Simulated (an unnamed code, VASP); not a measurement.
# Cross-check of TiO2 (Anatase) between VASP and the unnamed code, part 2 of 2

Wanted: the spread between two codes on one cell, functional and k mesh. The cell is taken from a series of runs on this material, whose earlier steps may have relaxed, scaled, displaced or heated it; both programs get it as it stands.

VASP 6.6.1 and the unnamed code.

So far: Set-up; VASP: zone-centre phonons, PBE with D3(BJ).

### 3. The unnamed code: zone-centre phonons, PBE with D3(BJ)

Level of this step: the unnamed code beside VASP: Kohn-Sham DFT, plane waves, PBE with D3(BJ) (unnamed code).

The unnamed code runs on its default PAW (the set named soft_2) files.

The same cell, functional and mesh now go to the unnamed code, which takes its cutoff from its data sets.

input.yaml

```yaml
crystal:
  lattice:
    - [-1.8935954352, 1.8935954352, 4.7862816674]
    - [1.8935954352, -1.8935954352, 4.7862816674]
    - [1.8935954352, 1.8935954352, -4.7862816674]
  atoms:
    - { symbol: Ti, position: [0.0, 0.0, 0.0] }
    - { symbol: Ti, position: [0.75, 0.25, 0.5] }
    - { symbol: O, position: [0.2080867732, 0.2080867732, 0.0] }
    - { symbol: O, position: [0.9580867732, 0.4580867732, 0.5] }
    - { symbol: O, position: [0.5419132268, 0.0419132268, 0.5] }
    - { symbol: O, position: [0.7919132268, 0.7919132268, 0.0] }
kpoints:
  mp_grid: { grid: [12, 12, 12] }
hamiltonian:
  xc: pbe
  dispersion: d3bj
scf:
  occupations: { method: fixed }
output:
  eigenvalues: true
phonons:
  method: dfpt
```

Command:

```
$ dft run input.yaml --threads 4 --pin off --max-ram 16384MiB --backend cpu --events-out ev --progress --plain --runs-dir out
```

Numbers of over 12 decimals in the logs are rounded to 6 here.

Log:

```text
zone centre: on kpoints.mp_grid the ground state, and the responses unless they are solved on pairs of k-points, stand on 280 of the mesh's 1728 k-points, reduced under 4 symmetry operations, with k and −k counted as one. Each operation leaves every solved displacement unchanged or reverses it
Engine: dft, aarch64-unknown-linux-gnu
Pseudopotentials: kind: paw
Pseudopotential: Ti, paw, valence charge 12, recommended cutoff 420 eV (normal), Ti.paw
Pseudopotential: O, paw, valence charge 6, recommended cutoff 420 eV (normal), O.paw
Functional definition: PBE
  parameter kappa = 0.804
  parameter beta = 0.066725
  exchange = pbe_x(kappa = kappa, mu = beta*pi^2/3)
  correlation = pbe_c(beta = beta)
Crystal: 6 atoms, lattice volume = 68.649 Å³
Basis set: ecut = 420 eV, 1323 PW (Γ), exchange–correlation on 80×80×80 points (8 copies of the dense FFT grid, shifted against one another)
Bands: 30, of which v1, the nominal top of the filled ones, is band 24 counted from 1 (23 counted from 0)
Symmetry: 16 space group operations
k-points: 280 of 1728 (irreducible under 4 space group operations, time reversal used)
Non-local potential: Ti, projectors of the file, l = 0: 3, l = 1: 2, l = 2: 3, l = 3: 1
Non-local potential: O, projectors of the file, l = 0: 2, l = 1: 2, l = 2: 1
PAW form: soft (Blöchl's): semilocal exchange-correlation on the pseudo side does not see the compensation charge
PAW one-centre angular grid: Ti, 590 points (default); XC on 64 Gauss nodes
PAW one-centre angular grid: O, 110 points (default); XC on 64 Gauss nodes
Initial density: superposition of atomic densities (neutral atoms: chi_scale 0, normalization atom), corrected by the library's trained network
Initial wavefunctions: pseudopotential atomic-orbital guess
Functional: x = pbe(κ = 0.804, μ = 0.219515), c = pbe(β = 0.066725)
SCF iter   1: F=—  HF=-7278.828617 eV  |F-HF|=—  |Δ(HF+E_count)|=         —  Δρ=3.36e-3  dr2=2.82e-3  ethr=1.77e-3  ⟨swp⟩=3.6  Hψ=31097  notcnv=0  defer=587
preconditioner: auto → none  [insulator: Δε(μ)=2.125 eV  Ē_g=9.615 eV  n_scr=14 (ndim 8)  ℏωp=25.4 eV  f_vac=0.104  ε∞_Penn≈8.0]
SCF iter   2: F=—  HF=-7278.830272 eV  |F-HF|=—  |Δ(HF+E_count)|=   1.65e-3  Δρ=2.46e-3  dr2=2.98e-3  ethr=5.88e-6  ⟨swp⟩=2.9  Hψ=17707  notcnv=0  defer=1113
SCF iter   3: F=—  HF=-7278.830134 eV  |F-HF|=—  |Δ(HF+E_count)|=   1.38e-4  Δρ=1.42e-3  dr2=7.99e-4  ethr=5.88e-6  ⟨swp⟩=2.0  Hψ=12401  notcnv=0  defer=1115
SCF iter   4: F=—  HF=-7278.830330 eV  |F-HF|=—  |Δ(HF+E_count)|=   1.96e-4  Δρ=6.37e-4  dr2=1.50e-4  ethr=1.67e-6  ⟨swp⟩=2.0  Hψ=11386  notcnv=0  defer=1087
SCF iter   5: F=—  HF=-7278.830391 eV  |F-HF|=—  |Δ(HF+E_count)|=   6.10e-5  Δρ=1.48e-4  dr2=8.75e-6  ethr=3.13e-7  ⟨swp⟩=2.1  Hψ=10452  notcnv=0  defer=462
SCF iter   6: F=—  HF=-7278.830396 eV  |F-HF|=—  |Δ(HF+E_count)|=   4.83e-6  Δρ=1.36e-5  dr2=3.79e-8  ethr=1.82e-8  ⟨swp⟩=2.1  Hψ=11755  notcnv=0  defer=450
SCF iter   7: F=—  HF=-7278.830396 eV  |F-HF|=—  |Δ(HF+E_count)|=   5.35e-8  Δρ=1.72e-6  dr2=7.75e-10  ethr=7.90e-11  ⟨swp⟩=2.0  Hψ=14679  notcnv=0  defer=450
SCF iter   8: F=-7278.830396 eV  HF=-7278.830396 eV  |F-HF|=4.00e-11  |Δ(HF+E_count)|=  7.17e-10  Δρ=3.45e-7  dr2=2.15e-11  ethr=1.00e-12  ⟨swp⟩=12.6  Hψ=47749  notcnv=0
SCF 1 converged in 8 iterations: F = -7278.830396 eV  dr2 = 2.15e-11
  greatest PAW one-centre occupation: 0.999 electrons in one spin orbital (limit 2), on the Ti atom at site 1 (counted from 0), in its partial waves of l = 0
DFPT response loops at Γ: preconditioner auto → Resta (q_TF=auto, 2.570 Å⁻¹)  ε∞=5.3 (no band partly filled); β = 1.00, the filter's whole step (`scf.mixing.beta` (0.50) is not read by the response loops at its default; to damp them type it under 1.00, their step now; it binds the ground state too); Broyden in place of MSR1
SCF converged after 8 iterations
Free energy (F): -7278.830396 eV
Harris-Foulkes:  -7278.830396 eV  (|F-HF|=4.00e-11)
Internal energy: -7278.830396 eV  (E = F + TS)
E sigma→0 (E₀):  -7278.830396 eV
Fermi energy:    7.241795 eV
--- Per-component energies (eV) ---
  E_band       = -459.830065
  E_kinetic    = 1247.272958
  E_local      = -3579.034035  (includes V_loc(G=0)·N_el)
  E_nonlocal   = 196.493510
  E_hartree    = 1387.640977
  E_xc         = -492.680176
  E_vxc        = -623.918601  (∫ρ·V_xc dr)
  E_paw        = -2722.117370  (= ΣΔE_a)
  E_vpaw       = -475.936020  (= ΣTr[D̂ρ^β])
  E_aug_tail   = 0.010081  (compensation charges beyond the density's cutoff)
  E_ewald      = -3315.071573
  E_disp       = -1.344767  (pairwise vdW)
  E_smearing   = -0.000000  (= −TS)
  E_closure    = 0.000000  (closes the sum)
  Σ components = -7278.830396   (vs F -7278.830396, Δ=0.00e0)
--- Band table (eV; the first three rows and the last of 280) ---
  k-point 0: bands = [... 20 lower, 6.4571, 6.4577, 6.7734, 6.7734, 9.3534, 10.0694, 11.2064, 11.2064, ... 2 higher]
  k-point 1: bands = [... 20 lower, 6.3119, 6.4277, 6.4777, 6.8668, 9.6625, 10.1180, 10.8871, 11.0656, ... 2 higher]
  k-point 2: bands = [... 20 lower, 5.8860, 6.0724, 6.5792, 6.9845, 10.1684, 10.2902, 10.4634, 10.8985, ... 2 higher]
  k-point 279: bands = [... 20 lower, 5.9698, 5.9698, 7.1113, 7.1113, 9.6992, 9.6992, 10.9855, 10.9855, ... 2 higher]
--- Phonons (Γ-DFPT): 5 representative perturbations + reference, on 280 of 1728 k-points (Σ response iterations 19) ---
  k mesh reduced under 4 symmetry operations, with k and −k counted as one. Each operation leaves every solved displacement unchanged or reverses it
  ASR residual: 1.876e-4 → 0.000e0 eV/Å²; symmetrization residual: 4.844e-6 eV/Å²
  pairwise dispersion correction: d3bj (s6 = 1.0, s8 = 0.7875, a1 = 0.4289, a2_bohr = 4.4407), with the weights of each atom's references fixed at the reference crystal's, and the forces and stress that the weights' published response gives there kept as a pressure on the atom's counted neighbours (hamiltonian.dispersion)
  ASR residual per site (eV/Å²): 3.26e-5 3.26e-5 1.88e-4 1.88e-4 1.88e-4 1.88e-4
  Γ frequencies (cm⁻¹): 0.00 0.00 0.00 124.30 124.30 170.98 170.98 218.17 218.17 314.81 369.66 415.78 415.78 488.04 503.64 530.68 612.65 612.65
  non-analytic LO–TO correction: not included (Born effective charges unavailable; polar crystals: no LO–TO splitting at Γ)
```

It took 2.3 min on 4 threads of Arm Neoverse V1, shared host; peak memory 2.1 GiB.

### 4. Side by side

Known differences besides the potentials themselves: fixed occupations in the unnamed code, narrow Gaussian smearing in VASP; the cutoff is 420 eV in the unnamed code and 600 eV in VASP; the unnamed code takes the dispersion share of the force constants at frozen C6 weights, VASP differentiates the full forces; VASP uses finite displacements, the unnamed code perturbation theory. Total energies have different zeros and are not compared.

Compared:

```tsv
quantity	unnamed code	VASP	difference
optical mode 1 to 2 (cm⁻¹)	124.3	133.3	-6.75 %
optical mode 3 to 4 (cm⁻¹)	171.0	169.0	+1.18 %
optical mode 5 to 6 (cm⁻¹)	218.2	226.2	-3.54 %
optical mode 7 (cm⁻¹)	314.8	320.3	-1.70 %
optical mode 8 (cm⁻¹)	369.7	373.8	-1.12 %
optical mode 9 to 10 (cm⁻¹)	415.8	423.1	-1.72 %
optical mode 11 (cm⁻¹)	488.0	490.5	-0.50 %
optical mode 12 (cm⁻¹)	503.6	506.4	-0.55 %
optical mode 13 (cm⁻¹)	530.7	531.1	-0.08 %
optical mode 14 to 15 (cm⁻¹)	612.6	619.9	-1.17 %
```

Modes are paired by rising frequency, not by their patterns, so a pair may set unlike modes beside each other; they are those without the splitting of longitudinal modes.

### 5. Results

- r.m.s. difference of the optical zone-centre modes, each program's sorted by frequency (zone-centre phonons, PBE with D3(BJ)): 6.2 cm⁻¹
- difference in optical mode 1 to 2 (zone-centre phonons, PBE with D3(BJ)): -6.7 %

What this shows: The r.m.s. difference of the optical zone-centre modes, each program's sorted by frequency is 6.2 cm⁻¹ (zone-centre phonons, PBE with D3(BJ)). Among the rows given in per cent, the largest difference of the zone-centre phonons, PBE with D3(BJ) pair is in optical mode 1 to 2, -6.7 %. How closely two codes agree says nothing of how well the functional describes the real material.

[Lines on the potential files, build, host, timing and source positions are cut from VASP's logs without a mark.]

[Logs are printed without paths, hosts, clocks, repeated set-up lines and the standing remarks that a program may print on its own settings, such as how far it seeks lower states.]

[Hosts, paths, dates, database ids (printed as entryN), source tags and the programs' standing remarks are cut or masked in the printed files.]

[VASP runs that did not converge can be left out without a line of their own.]
